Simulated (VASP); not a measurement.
# LiMg (Pm-3m) in VASP: further runs

Runs on LiMg. Level: r2SCAN. Tasks: single point.

Program: VASP 6.6.1. These are calculated values, not measurements. Logs are shortened: lines on timing, memory, paths and dates and some standing lists are left out, and cuts for length are marked.

**1. The cell of the first run**

The structure is cubic, space group Pm-3m (No. 221). Conventional cell: a = 2.635 Å, b = 2.635 Å, c = 2.635 Å, α = 90.00°, β = 90.00°, γ = 90.00°. Li (site symmetry m-3m) has 8 Mg at 2.28 Å and 6 Li at 2.64 Å within 3.0 Å. Mg (site symmetry m-3m) has 8 Li at 2.28 Å and 6 Mg at 2.64 Å within 3.0 Å.

**2. Single point, r2SCAN**

POSCAR reads:

```
LiMg
1.0
    2.6351379072      0.0000000000      0.0000000000
    0.0000000000      2.6351379072      0.0000000000
    0.0000000000      0.0000000000      2.6351337757
Li Mg
1 1
Direct
    0.0000000000      0.0000000000      0.0000000000
    0.5000000000      0.5000000000      0.5000000000
```

INCAR.step1 reads:

```
PREC     = Accurate       # precision mode
ENCUT    = 520            # plane-wave cutoff, eV
ISMEAR   = 0              # smearing method
SIGMA    = 0.1            # smearing width, eV
LREAL    = F              # projectors in reciprocal space
LASPH    = T              # aspherical terms in the spheres
NELM     = 80             # most SCF steps
NBANDS   = 10             # bands
GGA      = PE             # functional
ALGO     = Normal         # electronic algorithm
EDIFF    = 1E-4           # SCF threshold, eV
LWAVE    = T              # write WAVECAR
LCHARG   = F              # write CHGCAR
```

INCAR.step2 reads:

```
PREC     = Accurate       # precision mode
ENCUT    = 520            # plane-wave cutoff, eV
EDIFF    = 1E-6           # SCF threshold, eV
ISMEAR   = 0              # smearing method
SIGMA    = 0.1            # smearing width, eV
LREAL    = F              # projectors in reciprocal space
LASPH    = T              # aspherical terms in the spheres
NELM     = 80             # most SCF steps
ALGO     = Normal         # electronic algorithm
ISIF     = 2              # what is computed and relaxed
LWAVE    = F              # write WAVECAR
LCHARG   = T              # write CHGCAR
METAGGA  = R2SCAN         # meta-GGA
LMIXTAU  = T            
LELF     = T              # ELF
LVHAR    = T            
NBANDS   = 10             # bands
ISTART   = 1
```

KPOINTS reads:

```
Automatic mesh
0
Gamma
  16 16 16
```

Potentials or basis: VASP PAW PBE potentials, release 64 (Li_sv, Mg).

On the command line:

```sh
$ cat potpaw_PBE.64/Li_sv/POTCAR potpaw_PBE.64/Mg/POTCAR > POTCAR
$ cp INCAR.step1 INCAR
$ mpirun -np 1 vasp_std > vasp.out
$ cp INCAR.step2 INCAR
$ mpirun -np 1 vasp_std > vasp.out
```

OUTCAR:

```text
PREC = Accurate
   ENCUT = 520
   EDIFF = 1E-6
   ISMEAR = 0
   LREAL = F
   LASPH = T
   NELM = 80
   ISIF = 2
   METAGGA = R2SCAN
   ISTART = 1

 ion  position               nearest neighbor table
   1  0.000  0.000  0.000-   2 2.28   2 2.28   2 2.28   2 2.28   2 2.28   2 2.28   2 2.28   2 2.28

   2  0.500  0.500  0.500-   1 2.28   1 2.28   1 2.28   1 2.28   1 2.28   1 2.28   1 2.28   1 2.28

  LATTYP: Found a simple cubic cell.
 ALAT       =     2.6351379072

  Lattice vectors:

 A1 = (   2.6351379072,   0.0000000000,   0.0000000000)
 A2 = (   0.0000000000,   2.6351379072,   0.0000000000)
 A3 = (   0.0000000000,   0.0000000000,   2.6351337757)

Analysis of symmetry for initial positions (statically):
=====================================================================
 Subroutine PRICEL returns:
 Original cell was already a primitive cell.

 Routine SETGRP: Setting up the symmetry group for a
 simple cubic supercell.

 Subroutine GETGRP returns: Found 48 space group operations
 (whereof 48 operations were pure point group operations)
 out of a pool of 48 trial point group operations.

The static configuration has the point symmetry O_h .

Analysis of symmetry for dynamics (positions and initial velocities):
=====================================================================
 Subroutine PRICEL returns:
 Original cell was already a primitive cell.

 Routine SETGRP: Setting up the symmetry group for a
 simple cubic supercell.

 Subroutine GETGRP returns: Found 48 space group operations
 (whereof 48 operations were pure point group operations)
 out of a pool of 48 trial point group operations.

The dynamic configuration has the point symmetry O_h .

 Subroutine INISYM returns: Found 48 space group operations
 (whereof 48 operations are pure point group operations),
 and found     1 'primitive' translations

----------------------------------------------------------------------------------------

                                     Primitive cell

  volume of cell :      18.2982

  direct lattice vectors                    reciprocal lattice vectors
     2.635137907  0.000000000  0.000000000     0.379486780  0.000000000  0.000000000
     0.000000000  2.635137907  0.000000000     0.000000000  0.379486780  0.000000000
     0.000000000  0.000000000  2.635133776     0.000000000  0.000000000  0.379487375

  length of vectors
     2.635137907  2.635137907  2.635133776     0.379486780  0.379486780  0.379487375

  position of ions in fractional coordinates (direct lattice)
     0.000000000  0.000000000  0.000000000
     0.500000000  0.500000000  0.500000000

  ion indices of the primitive-cell ions
   primitive index   ion index
                 1           1
                 2           2

----------------------------------------------------------------------------------------

 KPOINTS: Automatic mesh

Automatic generation of k-mesh.
 Grid dimensions read from file:
 generate k-points for:   16   16   16

 Generating k-lattice:

  Cartesian coordinates                     Fractional coordinates (reciprocal lattice)
     0.023717924  0.000000000  0.000000000     0.062500000  0.000000000  0.000000000
     0.000000000  0.023717924  0.000000000     0.000000000  0.062500000  0.000000000
     0.000000000  0.000000000  0.023717961     0.000000000  0.000000000  0.062500000

  Length of vectors
     0.023717924  0.023717924  0.023717961

  Shift w.r.t. Gamma in fractional coordinates (k-lattice)
     0.000000000  0.000000000  0.000000000

 Subroutine IBZKPT returns following result:
 ===========================================

 Found    165 irreducible k-points:

 Following reciprocal coordinates:
            Coordinates               Weight
  0.000000  0.000000  0.000000      1.000000
  0.062500  0.000000  0.000000      6.000000
  0.125000  0.000000  0.000000      6.000000
  0.187500  0.000000  0.000000      6.000000
  0.250000  0.000000  0.000000      6.000000
  0.312500  0.000000  0.000000      6.000000
[... 16 lines left out ...]
  0.437500  0.125000  0.000000     24.000000
  0.500000  0.125000  0.000000     12.000000
 [... further k-points ...]
   k-points           NKPTS =    165   k-points in BZ     NKDIM =    165   number of bands    NBANDS=     10
   number of dos      NEDOS =    301   number of ions     NIONS =      2
   total plane-waves  NPLWV =   8000
   dimension x,y,z NGX =    20 NGY =   20 NGZ =   20
   dimension x,y,z NGXF=    40 NGYF=   40 NGZF=   40
   ions per type =               1   1
   NGX,Y,Z   is equivalent  to a cutoff of  12.62, 12.62, 12.62 a.u.
   NGXF,Y,Z  is equivalent  to a cutoff of  25.24, 25.24, 25.24 a.u.
 SYSTEM =  unknown system
   PREC   = accura    normal or accurate (medium, high low for compatibility)
   ISTART =      1    job   : 0-new  1-cont  2-samecut
   ICHARG =      0    charge: 1-file 2-atom 10-const
   ISPIN  =      1    spin polarized calculation?
   LNONCOLLINEAR =      F non collinear calculations
   LSORBIT =      F    spin-orbit coupling
   LASPH  =      T    aspherical Exc in radial PAW
   ENCUT  =  520.0 eV  38.22 Ry    6.18 a.u.   4.90  4.90  4.90*2*pi/ulx,y,z
   NELM   =     80;   NELMIN=  2; NELMDL=  0     # of ELM steps
   EDIFF  = 0.1E-05   stopping-criterion for ELM
   LREAL  =      F    real-space projection
   EDIFFG = 0.1E-04   stopping-criterion for IOM
   NSW    =      0    number of steps for IOM
   IBRION =     -1    ionic relax: 0-MD 1-quasi-New 2-CG
   NFREE  =      0    steps in history (QN), initial steepest desc. (CG)
   ISIF   =      2    stress and relaxation
   ISYM   =      2    0-nonsym 1-usesym 2-fastsym
   POTIM  = 0.5000    time-step for ionic-motion
   TEBEG  =    0.0;   TEEND  =   0.0 temperature during run
   PSTRESS=    0.0 pullay stress
   NELECT =       5.0000    total number of electrons
   NUPDOWN=      -1.0000    fix difference up-down
   EMIN   =  10.00;   EMAX   =-10.00  energy-range for DOS
   EFERMI =   0.00;   METHOD = LEGACY
   ISMEAR =     0;   SIGMA  =   0.10  broadening in eV -4-tet -1-fermi 0-gaus
   EFERMI_NEDOS =   21; number of points for ismear=-14 and -15
   IALGO  =     38    algorithm
   IMIX   =      4    mixing-type and parameters
     AMIX     =   0.40;   BMIX     =  1.00
     AMIX_MAG =   1.60;   BMIX_MAG =  1.00
  volume/ion in A,a.u.               =       9.15        61.74
  Fermi-wavevector in a.u.,A,eV,Ry     =   1.062336  2.007523 15.354947  1.128557
  Thomas-Fermi vector in A             =   2.197783
   LORBIT       =      0    0 simple, 1 ext, 2 COOP (PROOUT), +10 PAW based schemes
   METAGGA = R2SCAN    functional components
   LHFCALC =     F    Hartree Fock is set to
   AEXX    =    0.0000 exact exchange contribution
   IVDW    =     0    specifies the selected vdW correction
   LEPSILON=     F    determine dielectric tensor
   LRPA    =     F    only Hartree local field effects (RPA)
 non-spin polarized calculation
 Gauss-broadening in eV      SIGMA  =   0.10
  energy-cutoff  :      520.00
  volume of cell :       18.30
 maximum number of plane-waves:       508
 NGX is ok and might be reduce to    20
   NGX =  9   NGY =  9   NGZ =  9

 number of electron       4.9999992 magnetization

 Free energy of the ion-electron system (eV)
  ---------------------------------------------------
  ext. energy  EPLUGINS =         0.00000000
  ---------------------------------------------------
  free energy    TOTEN  =        -3.29637881 eV

  energy without entropy =       -3.29478249  energy(sigma->0) =       -3.29558065

 E-fermi :   6.3674     XC(G=0): -11.3863

 val. band max:        6.2539517611   @ k =   0.3750   0.3125   0.1250
 cond. band min:       6.3716482506   @ k =   0.5000   0.5000   0.2500
 fundamental gap:      0.1176964894
 Fermi energy:         6.3674392542

 k-point     1 :       0.0000    0.0000    0.0000
  band No.  band energies     occupation
      1     -40.9364      2.00000
      2      -1.6935      2.00000
      3      14.6639      0.00000
      4      14.6639      0.00000
      5      15.8809      0.00000
      6      15.8809      0.00000
      7      15.8809      0.00000
      8      33.9673      0.00000
      9      33.9673      0.00000
     10      34.3542      0.00000

 k-point     2 :       0.0625    0.0000    0.0000
  band No.  band energies     occupation
      1     -40.9345      2.00000
      2      -1.6281      2.00000
      3      13.1776      0.00000
      4      14.7502      0.00000
      5      15.9436      0.00000
      6      15.9437      0.00000
      7      17.4842      0.00000
      8      32.9641      0.00000
      9      32.9641      0.00000
     10      34.0755      0.00000

 k-point     3 :       0.1250    0.0000    0.0000
  band No.  band energies     occupation
      1     -40.9293      2.00000
      2      -1.4341      2.00000
      3      11.3442      0.00000
      4      15.0081      0.00000
      5      16.1304      0.00000
      6      16.1304      0.00000
      7      19.6602      0.00000
      8      31.1530      0.00000
      9      31.1531      0.00000
     10      32.4367      0.00000

 k-point     4 :       0.1875    0.0000    0.0000
  band No.  band energies     occupation
      1     -40.9217      2.00000
      2      -1.1154      2.00000
      3       9.6223      0.00000
      4      15.4357      0.00000
      5      16.4362      0.00000
      6      16.4363      0.00000
      7      21.9231      0.00000
      8      29.3012      0.00000
      9      29.3013      0.00000
     10      30.0617      0.00000

 k-point     5 :       0.2500    0.0000    0.0000
  band No.  band energies     occupation
      1     -40.9126      2.00000
      2      -0.6784      2.00000
      3       8.0405      0.00000
      4      16.0282      0.00000
      5      16.8501      0.00000
      6      16.8502      0.00000
      7      24.1902      0.00000
      8      27.5743      0.00000
      9      27.5744      0.00000
     10      27.8724      0.00000

 k-point     6 :       0.3125    0.0000    0.0000
  band No.  band energies     occupation
      1     -40.9035      2.00000
      2      -0.1372      2.00000
      3       6.6138      0.00049
      4      16.7740      0.00000
      5      17.3488      0.00000
      6      17.3489      0.00000
      7      25.8832      0.00000
      8      26.0375      0.00000
      9      26.0375      0.00000
     10      26.3427      0.00000
[... 183 lines left out ...]
 k-point    21 :       0.3125    0.1250    0.0000
  band No.  band energies     occupation
      1     -40.8974      2.00000
      2       0.1454      2.00000
      3       6.7461      0.00000
      4      13.7704      0.00000
      5      17.6403      0.00000
      6      19.6677      0.00000
      7      22.8417      0.00000
      8      26.1933      0.00000
      9      26.9863      0.00000
     10      28.5878      0.00000

 k-point    22 :       0.3750    0.1250    0.0000
  band No.  band energies     occupation
      1     -40.8899      2.00000
      2       0.7753      2.00000
      3       5.5217      2.00000
      4      14.5598      0.00000
      5      18.1943      0.00000
      6      19.0303      0.00000
      7      22.7155      0.00000
      8      24.9106      0.00000
      9      27.0292      0.00000
     10      28.8721      0.00000

 k-point    23 :       0.4375    0.1250    0.0000
  band No.  band energies     occupation
      1     -40.8848      2.00000
      2       1.4008      2.00000
      3       4.5384      2.00000
      4      15.4610      0.00000
      5      17.9689      0.00000
      6      18.6756      0.00000
      7      23.3223      0.00000
      8      23.9885      0.00000
      9      25.6881      0.00000
     10      30.2854      0.00000

 k-point    24 :       0.5000    0.1250    0.0000
  band No.  band energies     occupation
      1     -40.8830      2.00000
      2       1.7255      2.00000
      3       4.0945      2.00000
      4      16.1299      0.00000
      5      17.2152      0.00000
      6      18.8816      0.00000
      7      23.6349      0.00000
      8      23.9797      0.00000
      9      24.8137      0.00000
     10      31.2231      0.00000

 [... further k-points ...]

------------------------ aborting loop because EDIFF is reached ----------------------------------------

  FORCE on cell =-STRESS in cart. coord.  units (eV):
  Direction    XX          YY          ZZ          XY          YZ          ZX
  --------------------------------------------------------------------------------------
  -------------------------------------------------------------------------------------
  Total       10.4560918     10.4560918     10.4560590     -0.0000000      0.0000000      0.0000000
  in kB      915.5258357    915.5258357    915.5229649     -0.0000000      0.0000000      0.0000000
  external PRESSURE =     915.5248788 kB  Pullay stress =       0.0000000 kB

 VOLUME and BASIS-vectors are now :
 -----------------------------------------------------------------------------
  energy-cutoff  :      520.00
  volume of cell :       18.30
      direct lattice vectors                 reciprocal lattice vectors
     2.635137907  0.000000000  0.000000000     0.379486780  0.000000000  0.000000000
     0.000000000  2.635137907  0.000000000     0.000000000  0.379486780  0.000000000
     0.000000000  0.000000000  2.635133776     0.000000000  0.000000000  0.379487375

 POSITION                                       TOTAL-FORCE (eV/Angst)
 -----------------------------------------------------------------------------------
      0.00000      0.00000      0.00000         0.000000      0.000000      0.000000
      1.31757      1.31757      1.31757         0.000000      0.000000      0.000000
 -----------------------------------------------------------------------------------
    total drift:                               -0.000000      0.000000      0.000000

  FREE ENERGIE OF THE ION-ELECTRON SYSTEM (eV)
  ---------------------------------------------------
  free  energy   TOTEN  =        -3.2963788147 eV

  energy  without entropy=       -3.2947824880  energy(sigma->0) =       -3.29558065
```

It took 72 s on 1 thread of AMD EPYC 7R13, shared host; peak memory 0.16 GiB.

Results:

```
Free energy            : -3.2964 eV
Band gap on the k mesh : zero (an odd number of electrons rules out a gap without spin polarisation)
```

Caveat: the cutoff is under 1.25 times the usual one of these potentials, so pressure, stress and relaxed cells hold a basis-set (Pulay) error; the PAW data sets were made with another functional, which shifts forces and pressure a little.

**3. Single point, r2SCAN**

This run uses another cell than the first one, of 10.97 Å³/atom.

POSCAR reads:

```
LiMg
1.0
    2.7993535016      0.0000000000      0.0000000000
    0.0000000000      2.7993535016      0.0000000000
    0.0000000000      0.0000000000      2.7992794110
Li Mg
1 1
Direct
    0.0000000000      0.0000000000      0.0000000000
    0.5000000000      0.5000000000      0.5000000000
```

INCAR.step1 reads:

```
PREC = Accurate
ENCUT = 520
ISMEAR = 0
SIGMA = 0.1
LREAL = False
LASPH = True
NELM = 80
NBANDS = 10
GGA = PE
ALGO = Normal
EDIFF = 1E-4
LWAVE = True
LCHARG = False
```

INCAR.step2 reads:

```
PREC = Accurate
ENCUT = 520
EDIFF = 1E-6
ISMEAR = 0
SIGMA = 0.1
LREAL = False
LASPH = True
NELM = 80
ALGO = Normal
ISIF = 2
LWAVE = False
LCHARG = False
METAGGA = R2SCAN
LMIXTAU = True
NBANDS = 10
ISTART = 1
```

KPOINTS reads:

```
Automatic mesh
0
Gamma
  14 14 14
```

Potentials or basis: VASP PAW PBE potentials, release 64 (Li_sv, Mg).

On the command line:

```sh
$ cat potpaw_PBE.64/Li_sv/POTCAR potpaw_PBE.64/Mg/POTCAR > POTCAR
$ cp INCAR.step1 INCAR
$ mpirun -np 1 vasp_std > vasp.out
$ cp INCAR.step2 INCAR
$ mpirun -np 1 vasp_std > vasp.out
```

It took 2.6 min on 1 thread of AMD EPYC 7R13, shared host; peak memory 0.2 GiB.

It converged, with:

- Free energy: -4.8633 eV
- Band gap on the k mesh: zero (an odd number of electrons rules out a gap without spin polarisation)

Levels at points of the mesh, in eV from the Fermi level:
```tsv
k point	band 1	band 2	band 3	band 4	band 5	band 6	band 7	band 8
(0.00, 0.00, 0.00)	-47.21	-7.52	7.86	7.86	8.50	8.50	8.50	23.96
(0.50, 0.00, 0.00)	-47.19	-4.52	-2.36	11.24	11.24	11.72	14.41	14.96
(0.50, 0.50, 0.00)	-47.16	-0.97	-0.97	2.34	3.68	15.76	16.71	16.71
(0.00, 0.00, 0.50)	-47.19	-4.52	-2.36	11.24	11.24	11.72	14.41	14.96
(0.50, 0.00, 0.50)	-47.16	-0.97	-0.97	2.34	3.68	15.76	16.71	16.71
(0.50, 0.50, 0.50)	-47.14	2.60	2.60	2.60	4.71	4.71	4.71	12.65
```

Caveat: the cutoff is under 1.25 times the usual one of these potentials, so pressure, stress and relaxed cells hold a basis-set (Pulay) error; the PAW data sets were made with another functional, which shifts forces and pressure a little.

The gap in the log of VASP goes by the Fermi energy; the results here count the filled bands.